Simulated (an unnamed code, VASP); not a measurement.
# Cross-check of Bi2Te3 (Tellurobismuthite) between VASP and the unnamed code

Wanted: the spread between two codes on one cell, functional and k mesh. Other levels of theory on this material are compared in a session of their own.

Program: the unnamed code. Level of theory: plane waves, with VASP 6.6.1 beside it; band structure at PBE and band structure at BLYP. Results are calculated unless marked as measured.

## Step 1: Set-up

It takes space group R-3m (No. 166, trigonal). Conventional cell: a = 4.386 Å, b = 4.386 Å, c = 30.497 Å, α = 90.00°, β = 90.00°, γ = 120.00°. Nearest to Bi lie 6 Te at 3.07 to 3.25 Å. Nearest to Te lie 6 Bi at 3.25 Å. Nearest to Te lie 3 Bi at 3.07 Å. Farther neighbours and most contacts between anions are not listed.

Coordinates:

```xyz
5
Lattice="2.1930 1.2661 10.1657 -2.1930 1.2661 10.1657 0.0000 -2.5323 10.1657" Properties=species:S:1:pos:R:3 pbc="T T T"
Bi    0.0000    0.0000   12.1988
Bi    0.0000    0.0000   18.2982
Te    0.0000    0.0000    0.0000
Te    0.0000    0.0000    6.3891
Te    0.0000    0.0000   24.1079
```

## Step 2: VASP: band structure, PBE

Levels along a path test the potential and the projectors away from the mesh points.

Lines of VASP's logs that name or quote its potential files are left out.

Input file INCAR:

```
SYSTEM = Bi2Te3
PREC = Accurate
ENCUT = 400
EDIFF = 1E-06
NELM = 100
ISMEAR = 0
SIGMA = 0.02
LREAL = .FALSE.
ALGO = Normal
GGA = PE
NBANDS = 39
LORBIT = 11
LWAVE = .FALSE.
LCHARG = .FALSE.
KPAR = 8
```

Input file POSCAR:

```
Bi2Te3
1.0
    2.1930000000      1.2661291403     10.1656666667
   -2.1930000000      1.2661291403     10.1656666667
    0.0000000000     -2.5322582807     10.1656666667
Bi Te
2 3
Direct
    0.4000000000      0.4000000000      0.4000000000
    0.6000000000      0.6000000000      0.6000000000
    0.0000000000      0.0000000000      0.0000000000
    0.2095000000      0.2095000000      0.2095000000
    0.7905000000      0.7905000000      0.7905000000
```

Input file KPOINTS:

```
Automatic mesh
0
Gamma
4 4 4
0 0 0
```

Input file KPOINTS_OPT:

```
Line mode
16
Line-mode
Reciprocal
  0.00000000   0.00000000   0.00000000 GAMMA
  0.50000000   0.00000000   0.00000000 L

  0.50000000   0.00000000   0.00000000 L
  0.50000000   0.17700839  -0.17700839 B1

  0.82299161   0.50000000   0.17700839 B
  0.50000000   0.50000000   0.50000000 Z

  0.50000000   0.50000000   0.50000000 Z
  0.00000000   0.00000000   0.00000000 GAMMA

  0.00000000   0.00000000   0.00000000 GAMMA
  0.33850420   0.00000000  -0.33850420 X

  0.66149580   0.33850420   0.00000000 Q
  0.50000000   0.50000000   0.00000000 F

  0.50000000   0.50000000   0.00000000 F
  0.66149580   0.66149580   0.17700839 P1

  0.66149580   0.66149580   0.17700839 P1
  0.50000000   0.50000000   0.50000000 Z

  0.50000000   0.00000000   0.00000000 L
  0.82299161   0.33850420   0.33850420 P
```

PAW data sets: Bi_d and Te (PBE family, release 64).

On the command line:

```
$ mpirun -np 8 vasp_std
```

Numbers of over 12 decimals in the logs are rounded to 6 here.

The program printed:

```text
[banner, memory and clock lines left out]
running    8 mpi-ranks, on    1 nodes
 distrk:  each k-point on    1 cores,    8 groups
 distr:  one band on    1 cores,    1 groups

 POSCAR found type information on POSCAR BiTe
 POSCAR found :  2 types and       5 ions
|                                                                             |
|           W    W    AA    RRRRR   N    N  II  N    N   GGGG   !!!           |
|           W    W   A  A   R    R  NN   N  II  NN   N  G    G  !!!           |
|           W    W  A    A  R    R  N N  N  II  N N  N  G       !!!           |
|           W WW W  AAAAAA  RRRRR   N  N N  II  N  N N  G  GGG   !            |
|           WW  WW  A    A  R   R   N   NN  II  N   NN  G    G                |
|           W    W  A    A  R    R  N    N  II  N    N   GGGG   !!!           |
|                                                                             |
|     For optimal performance we recommend to set                             |
|       NCORE = 2 up to number-of-cores-per-socket                            |
|     NCORE specifies how many cores store one orbital (NPAR=cpu/NCORE).      |
|     This setting can greatly improve the performance of VASP for DFT.       |
|     The default, NCORE=1 might be grossly inefficient on modern             |
|     multi-core architectures or massively parallel machines. Do your        |
|     Unfortunately you need to use the default for GW and RPA                |
|     calculations (for HF NCORE is supported but not extensively tested      |
|     yet).                                                                   |
|                                                                             |

 LDA part: xc-table for (Slater+PW92), standard interpolation
 POSCAR, INCAR and KPOINTS ok, starting setup
 FFT: planning ... GRIDC
 FFT: planning ... GRID_SOFT
 FFT: planning ... GRID
 WAVECAR not read
 entering main loop
       N       E                     dE             d eps       ncg     rms          rms(c)
DAV:   1     0.398789774719E+03    0.39879E+03   -0.18353E+04  1022   0.983E+02
DAV:   2     0.234283191433E+02   -0.37536E+03   -0.35688E+03  1060   0.289E+02
DAV:   3    -0.169086753986E+02   -0.40337E+02   -0.39038E+02  1260   0.110E+02
DAV:   4    -0.185269683458E+02   -0.16183E+01   -0.16119E+01  1204   0.246E+01
DAV:   5    -0.186046380616E+02   -0.77670E-01   -0.77664E-01  1478   0.500E+00    0.773E+00
DAV:   6    -0.183262709355E+02    0.27837E+00   -0.27092E-01  1376   0.381E+00    0.544E+00
DAV:   7    -0.183348001828E+02   -0.85292E-02   -0.18806E-01  1275   0.165E+00    0.120E+00
DAV:   8    -0.183356818856E+02   -0.88170E-03   -0.27749E-02  1183   0.786E-01    0.562E-01
DAV:   9    -0.183355698466E+02    0.11204E-03   -0.22397E-03  1271   0.282E-01    0.344E-01
DAV:  10    -0.183358916131E+02   -0.32177E-03   -0.87178E-04  1161   0.120E-01    0.598E-02
DAV:  11    -0.183359115850E+02   -0.19972E-04   -0.36141E-05  1223   0.331E-02    0.299E-02
DAV:  12    -0.183359178318E+02   -0.62467E-05   -0.14410E-05  1067   0.156E-02    0.133E-02
DAV:  13    -0.183359197217E+02   -0.18900E-05   -0.34168E-06  1086   0.961E-03    0.215E-03
DAV:  14    -0.183359197184E+02    0.33469E-08   -0.26052E-07   745   0.340E-03
   1 F= -.18335920E+02 E0= -.18335920E+02  d E =-.296227E-25
 Start KPOINTS_OPT (optional k-point list driver)
k-point batch [1-13\144]
       N       E                     dE             ncg
DAV:   1     0.134691825842E+04   -0.46224E+04     1014
DAV:   2    -0.347643440257E+04   -0.48234E+04     1066
DAV:   3    -0.402972269681E+04   -0.55329E+03     1205
DAV:   4    -0.405201180072E+04   -0.22289E+02     1204
DAV:   5    -0.405313401741E+04   -0.11222E+01     1469
DAV:   6    -0.405314718292E+04   -0.13166E-01     1356
DAV:   7    -0.405314752819E+04   -0.34526E-03     1470
DAV:   8    -0.405314753308E+04   -0.48908E-05     1204
DAV:   9    -0.405314753328E+04   -0.19866E-06      719
[...]
k-point batch [144-144\144]
       N       E                     dE             ncg
DAV:   1     0.140670795707E+05   -0.11074E+04       78
DAV:   2     0.136872625300E+05   -0.37982E+03       86
DAV:   3     0.136473578454E+05   -0.39905E+02       93
DAV:   4     0.136458508124E+05   -0.15070E+01       92
DAV:   5     0.136457666622E+05   -0.84150E-01      109
DAV:   6     0.136457649923E+05   -0.16699E-02      100
DAV:   7     0.136457648516E+05   -0.14072E-03      117
DAV:   8     0.136457648507E+05   -0.89423E-06      100
```

From OUTCAR (step 2):

```text
ion  position               nearest neighbor table
   1  0.400  0.400  0.400-   5 3.07   5 3.07   5 3.07   3 3.25   3 3.25   3 3.25
   2  0.600  0.600  0.600-   4 3.07   4 3.07   4 3.07   3 3.25   3 3.25   3 3.25
   3  0.000  0.000  0.000-   2 3.25   1 3.25   2 3.25   2 3.25   1 3.25   1 3.25
   4  0.209  0.209  0.209-   2 3.07   2 3.07   2 3.07   5 3.64   5 3.64   5 3.64
   5  0.791  0.791  0.791-   1 3.07   1 3.07   1 3.07   4 3.64   4 3.64   4 3.64

  LATTYP: Found a trigonal (rhomboedric) cell.
 ALAT       =    10.4763118882
 COS(alpha) =     0.9123624111

 Subroutine GETGRP returns: Found 12 space group operations
 (whereof 12 operations were pure point group operations)

The static configuration has the point symmetry D_3d.

 Found     13 irreducible k-points:

   k-points           NKPTS =     13   k-points in BZ     NKDIM =     13   number of bands    NBANDS=     39

   dimension x,y,z NGX =    70 NGY =   70 NGZ =   70
   dimension x,y,z NGXF=   140 NGYF=  140 NGZF=  140

   ENCUT  =  400.0 eV  29.40 Ry    5.42 a.u.  17.08 17.08 17.08*2*pi/ulx,y,z

   NELECT =      48.0000    total number of electrons

 k-points in reciprocal lattice and weights: Automatic mesh
   0.00000000  0.00000000  0.00000000       0.016
   0.25000000  0.00000000  0.00000000       0.094
   0.50000000  0.00000000  0.00000000       0.047
   0.25000000  0.25000000  0.00000000       0.094
   0.50000000  0.25000000  0.00000000       0.188
  -0.25000000  0.25000000  0.00000000       0.094
   0.50000000  0.50000000  0.00000000       0.047
   0.25000000  0.25000000  0.25000000       0.031
   0.50000000  0.25000000  0.25000000       0.094
  -0.25000000  0.25000000  0.25000000       0.094
   0.50000000  0.50000000  0.25000000       0.094
  -0.25000000  0.50000000  0.25000000       0.094
   0.50000000  0.50000000  0.50000000       0.016

 average (electrostatic) potential at core
       1-105.1736       2-105.1736       3 -88.0084       4 -88.2011       5 -88.2011

 E-fermi :   6.3637

 k-point     1 :       0.0000    0.0000    0.0000
  band No.  band energies     occupation
    ...
     20       4.5069      2.00000
     21       4.5069      2.00000
     22       5.3512      2.00000
     23       5.3512      2.00000
     24       6.2212      2.00000
     25       6.5064      0.00000
     26       6.8671      0.00000
     27       6.8671      0.00000
     28       8.1787      0.00000
     29       8.3240      0.00000
    ...

 k-point     2 :       0.2500    0.0000    0.0000
  band No.  band energies     occupation
    ...
     20       3.9937      2.00000
     21       4.1938      2.00000
     22       5.2370      2.00000
     23       5.3434      2.00000
     24       5.6002      2.00000
     25       7.2312      0.00000
     26       7.6381      0.00000
     27       7.6796      0.00000
     28       8.7273      0.00000
     29       8.7482      0.00000
    ...

 k-point     3 :       0.5000    0.0000    0.0000
  band No.  band energies     occupation
    ...
     20       3.0663      2.00000
     21       3.3054      2.00000
     22       3.8039      2.00000
     23       5.3017      2.00000
     24       5.7089      2.00000
     25       6.7884      0.00000
     26       7.2755      0.00000
     27       8.9636      0.00000
     28       8.9929      0.00000
     29       9.5448      0.00000
    ...

  Total        2.0311638      2.0311638      1.7150355      0.0000000     -0.0000000      0.0000000
  in kB       19.2155039     19.2155039     16.2248217      0.0000000     -0.0000000      0.0000000
  external PRESSURE =      18.2186099 kB  Pullay stress =       0.0000000 kB

  energy-cutoff  :      400.00
  volume of cell :      169.36
      direct lattice vectors                 reciprocal lattice vectors
     2.193000000  1.266129140 10.165666667     0.227998176  0.131634808  0.032790111
    -2.193000000  1.266129140 10.165666667    -0.227998176  0.131634808  0.032790111
     0.000000000 -2.532258281 10.165666667     0.000000000 -0.263269617  0.032790111

 POSITION                                       TOTAL-FORCE (eV/Angst)
 -----------------------------------------------------------------------------------
      0.00000     -0.00000     12.19880         0.000000     -0.000000      0.000320
      0.00000     -0.00000     18.29820         0.000000      0.000000     -0.000320
      0.00000      0.00000      0.00000         0.000000     -0.000000      0.000000
      0.00000     -0.00000      6.38912         0.000000     -0.000000      0.049048
      0.00000     -0.00000     24.10788         0.000000      0.000000     -0.049048
 -----------------------------------------------------------------------------------
    total drift:                                0.000000     -0.000000      0.000000

  FREE ENERGIE OF THE ION-ELECTRON SYSTEM (eV)
  ---------------------------------------------------
  free  energy   TOTEN  =       -18.3359197184 eV

  energy  without entropy=      -18.3359197184  energy(sigma->0) =      -18.33591972

 total charge
# of ion       s       p       d       tot
------------------------------------------
    1        1.599   1.132   9.946  12.677
    2        1.599   1.132   9.946  12.677
    3        1.385   1.975   0.023   3.384
    4        1.407   1.911   0.025   3.343
    5        1.407   1.911   0.025   3.343
--------------------------------------------------
tot          7.397   8.062  19.964  35.424

[... 3 further parts left out ...]
```

The run ends at a pressure of 1.82 GPa, with forces up to 0.049 eV/Å.

## Step 3: unnamed code: band structure, PBE

The unnamed code runs on its default PAW (the set named soft_2) files.

The same cell, functional, mesh and smearing now go to the unnamed code, which takes its cutoff from its data sets.

Input file input.yaml:

```yaml
crystal:
  lattice:
    - [2.193, 1.2661291403, 10.1656666667]
    - [-2.193, 1.2661291403, 10.1656666667]
    - [0.0, -2.5322582807, 10.1656666667]
  atoms:
    - { symbol: Bi, position: [0.4, 0.4, 0.4] }
    - { symbol: Bi, position: [0.6, 0.6, 0.6] }
    - { symbol: Te, position: [0.0, 0.0, 0.0] }
    - { symbol: Te, position: [0.2095, 0.2095, 0.2095] }
    - { symbol: Te, position: [0.7905, 0.7905, 0.7905] }
hamiltonian:
  xc: pbe
  pseudopotentials: { kind: paw }
kpoints:
  mp_grid: { grid: [4, 4, 4] }
  band_path:
    path:
      - [0.0, 0.0, 0.0]
      - [0.13333, 0.0, 0.0]
      - [0.3, 0.0, 0.0]
      - [0.46667, 0.0, 0.0]
      - [0.5, 0.0354, -0.0354]
      - [0.5, 0.0944, -0.0944]
      - [0.5, 0.15341, -0.15341]
      - [0.77993, 0.5, 0.22007]
      - [0.67226, 0.5, 0.32774]
      - [0.5646, 0.5, 0.4354]
      - [0.46667, 0.46667, 0.46667]
      - [0.3, 0.3, 0.3]
      - [0.13333, 0.13333, 0.13333]
      - [0.0, 0.0, 0.0]
      - [0.11283, 0.0, -0.11283]
      - [0.2031, 0.0, -0.2031]
      - [0.31594, 0.0, -0.31594]
      - [0.6292, 0.3708, 0.0]
      - [0.57536, 0.42464, 0.0]
      - [0.52153, 0.47847, 0.0]
      - [0.52153, 0.52153, 0.0236]
      - [0.57536, 0.57536, 0.0826]
      - [0.6292, 0.6292, 0.14161]
      - [0.65073, 0.65073, 0.19854]
      - [0.5969, 0.5969, 0.30621]
      - [0.54307, 0.54307, 0.41387]
      - [0.5, 0.0, 0.0]
      - [0.60766, 0.11283, 0.11283]
      - [0.71533, 0.22567, 0.22567]
      - [0.82299, 0.3385, 0.3385]
    npoints: 1
scf:
  occupations: { method: gaussian, width: 0.02 }
  n_extra_bands: 8
output:
  forces: true
  stress: true
  eigenvalues: true
  write_density: true
  write_potential: true
  elf: true
  volumetric_format: npy
```

On the command line:

```
$ dft run input.yaml --threads 2 --pin off --max-ram 4608MiB --backend cpu --events-out ev --progress --plain --runs-dir out
```

The program printed:

```text
basis.fft_grid_basis auto: the FFT boxes are laid along the combinations [[1, -1, 0], [0, 1, 0], [0, -1, 1]] of the cell's own vectors, 4.386, 10.476 and 4.386 Å long. The dense box has 30×72×30 points. Along the cell's own vectors, as sized, it would have 72×72×72, 5.76 times as many. Of the 12 symmetry operations that the crystal satisfies within crystal.symmetry.tolerance (time reversal apart; of a slab, those tha [...]
scf.n_extra_bands = 8 over 39 filled bands (N_el = 78.0): the run solves 47 bands
Engine: dft, aarch64-unknown-linux-gnu
Pseudopotentials: kind: paw
Pseudopotential: Bi, paw, valence charge 15, recommended cutoff 420 eV (normal), Bi.paw
Pseudopotential: Te, paw, valence charge 16, recommended cutoff 420 eV (normal), Te.paw
Functional definition: PBE
  parameter kappa = 0.804
  parameter beta = 0.066725
  exchange = pbe_x(kappa = kappa, mu = beta*pi^2/3)
  correlation = pbe_c(beta = beta)
Crystal: 5 atoms, lattice volume = 169.357 Å³
Basis set: ecut = 420 eV, 3345 PW (Γ), FFT grids on a1−a2, a2, −a2+a3, exchange–correlation on 60×144×60 points (8 copies of the dense FFT grid, shifted against one another)
Bands: 47, of which v1, the nominal top of the filled ones, is band 39 counted from 1 (38 counted from 0)
Symmetry: 12 space group operations
Space group: R-3m (ITA 166), of the structure as read, at distance tolerance 5.5e-5 Å
k-points: 13 of 64
Non-local potential: Bi, projectors of the file, l = 0: 2, l = 1: 2, l = 2: 2, l = 3: 2
Non-local potential: Te, projectors of the file, l = 0: 2, l = 1: 2, l = 2: 2, l = 3: 2
PAW form: soft (Blöchl's): semilocal exchange-correlation on the pseudo side does not see the compensation charge
PAW one-centre angular grid: Bi, 590 points (default); XC on 64 Gauss nodes
PAW one-centre angular grid: Te, 590 points (default); XC on 64 Gauss nodes
Initial density: superposition of atomic densities (neutral atoms: chi_scale 0, normalization atom), corrected by the library's trained network
Initial wavefunctions: pseudopotential atomic-orbital guess
Functional: x = pbe(κ = 0.804, μ = 0.219515), c = pbe(β = 0.066725)
SCF iter   1: F=—  HF=-45734.114071 eV  |F-HF|=—  |Δ(HF+E_count)|=         —  Δρ=1.02e-3  dr2=2.68e-3  ethr=1.77e-3  ⟨swp⟩=9.2  Hψ=2670  notcnv=0
preconditioner: auto → Resta (q_TF=auto, 2.398 Å⁻¹)  ε∞=4.2  [insulator: Δε(μ)=0.295 eV  Ē_g=8.429 eV  σ=0.020 eV  W_gap=1.00  n_scr=42 (ndim 8)  ℏωp=15.1 eV  f_vac=0.015  D(μ)=0.00/eV (n_scr^D=0)  ε∞_Penn≈4.2]
SCF iter   2: F=—  HF=-45734.110746 eV  |F-HF|=—  |Δ(HF+E_count)|=   3.33e-3  Δρ=5.30e-4  dr2=5.21e-4  ethr=3.43e-6  ⟨swp⟩=3.0  Hψ=1365  notcnv=0  defer=20
SCF iter   3: F=—  HF=-45734.110914 eV  |F-HF|=—  |Δ(HF+E_count)|=   1.68e-4  Δρ=2.17e-4  dr2=7.99e-5  ethr=6.68e-7  ⟨swp⟩=2.0  Hψ=899  notcnv=0  defer=20
SCF iter   4: F=—  HF=-45734.110981 eV  |F-HF|=—  |Δ(HF+E_count)|=   6.72e-5  Δρ=7.68e-5  dr2=1.80e-5  ethr=1.02e-7  ⟨swp⟩=2.0  Hψ=769  notcnv=0  defer=20
SCF iter   5: F=—  HF=-45734.110987 eV  |F-HF|=—  |Δ(HF+E_count)|=   6.10e-6  Δρ=3.99e-5  dr2=7.92e-6  ethr=2.30e-8  ⟨swp⟩=2.0  Hψ=704  notcnv=0  defer=20
SCF iter   6: F=—  HF=-45734.110988 eV  |F-HF|=—  |Δ(HF+E_count)|=   3.83e-7  Δρ=9.89e-6  dr2=1.63e-7  ethr=1.02e-8  ⟨swp⟩=2.2  Hψ=759  notcnv=0  defer=20
SCF iter   7: F=-45734.110988 eV  HF=-45734.110988 eV  |F-HF|=2.84e-9  |Δ(HF+E_count)|=   2.62e-7  Δρ=2.96e-6  dr2=1.61e-8  ethr=1.28e-10  ⟨swp⟩=15.8  Hψ=5130  notcnv=0
SCF 1 converged in 7 iterations: F = -45734.110988 eV  dr2 = 1.61e-8
  greatest PAW one-centre occupation: 0.998 electrons in one spin orbital (limit 2), on the Te atom at site 4 (counted from 0), in its partial waves of l = 2
NSCF: frozen V_eff on 30 k-points
SCF converged after 7 iterations
Free energy (F): -45734.110988 eV
Harris-Foulkes:  -45734.110988 eV  (|F-HF|=2.84e-9)
Internal energy: -45734.110988 eV  (E = F + TS)
E sigma→0 (E₀):  -45734.110988 eV
Fermi energy:    9.463411 eV
--- Per-component energies (eV) ---
  E_band       = -991.294399
  E_kinetic    = 1144.303833
  E_local      = -6864.172023  (includes V_loc(G=0)·N_el)
  E_nonlocal   = 191.572795
  E_hartree    = 3425.134053
  E_xc         = -676.467721
  E_vxc        = -601.884041  (∫ρ·V_xc dr)
  E_paw        = -35312.456794  (= ΣΔE_a)
  E_vpaw       = -1711.382635  (= ΣTr[D̂ρ^β])
  E_aug_tail   = -0.001460  (compensation charges beyond the density's cutoff)
  E_ewald      = -7642.023672
  E_smearing   = -0.000000  (= −TS)
  E_closure    = 0.000000  (closes the sum)
  Σ components = -45734.110988   (vs F -45734.110988, Δ=0.00e0)
--- Forces (eV/Å), atoms counted from 1 ---
  atom   1  Bi     0.00000000    -0.00000000     0.01120034
  atom   2  Bi     0.00000000     0.00000000    -0.01120034
  atom   3  Te     0.00000000     0.00000000    -0.00000000
  atom   4  Te     0.00000000    -0.00000000     0.06397250
  atom   5  Te     0.00000000     0.00000000    -0.06397250
  max |Σ_I F_I| component: 1.39e-17 eV/Å
--- Stress (GPa, compression-positive) ---
        1.962631       0.000000      -0.000000
        0.000000       1.962631       0.000000
       -0.000000       0.000000       1.660560
  P = ⅓ Tr σ = 1.8619 GPa (18.619 kbar)
--- Band table (eV; the first three rows and the last of 13) ---
  k-point 0: bands = [... 35 lower, 7.6072, 8.4498, 8.4498, 9.3148, 9.6120, 9.9675, 9.9675, 11.2870, ... 4 higher]
  k-point 1: bands = [... 35 lower, 7.2935, 8.3348, 8.4376, 8.7001, 10.3347, 10.7445, 10.7789, 11.8306, ... 4 higher]
  k-point 2: bands = [... 35 lower, 6.4065, 6.9024, 8.4003, 8.8063, 9.8946, 10.3731, 12.0634, 12.1010, ... 4 higher]
  k-point 12: bands = [... 35 lower, 7.9025, 8.1598, 8.1598, 8.8749, 10.1603, 10.4495, 10.4495, 10.9607, ... 4 higher]
```

Wall time 15 s (2 threads of Arm Neoverse N1, shared host); peak memory 0.47 GiB; 29 s of CPU time.

In the SCF lines HF is the Harris–Foulkes energy and dr2 the Hartree energy of the density residual, in eV; the loop may stop once dr2 is under the threshold and the program's other checks hold. Hψ counts applications of the Hamiltonian.

(Continued in part 2 of 2.)

[Lines on the potential files, build, host, timing and source positions are cut from VASP's logs without a mark.]

[Logs are printed without paths, hosts, clocks, repeated set-up lines and the standing remarks that a program may print on its own settings, such as how far it seeks lower states.]

[Hosts, paths, dates, database ids (printed as entryN), source tags and the programs' standing remarks are cut or masked in the printed files.]
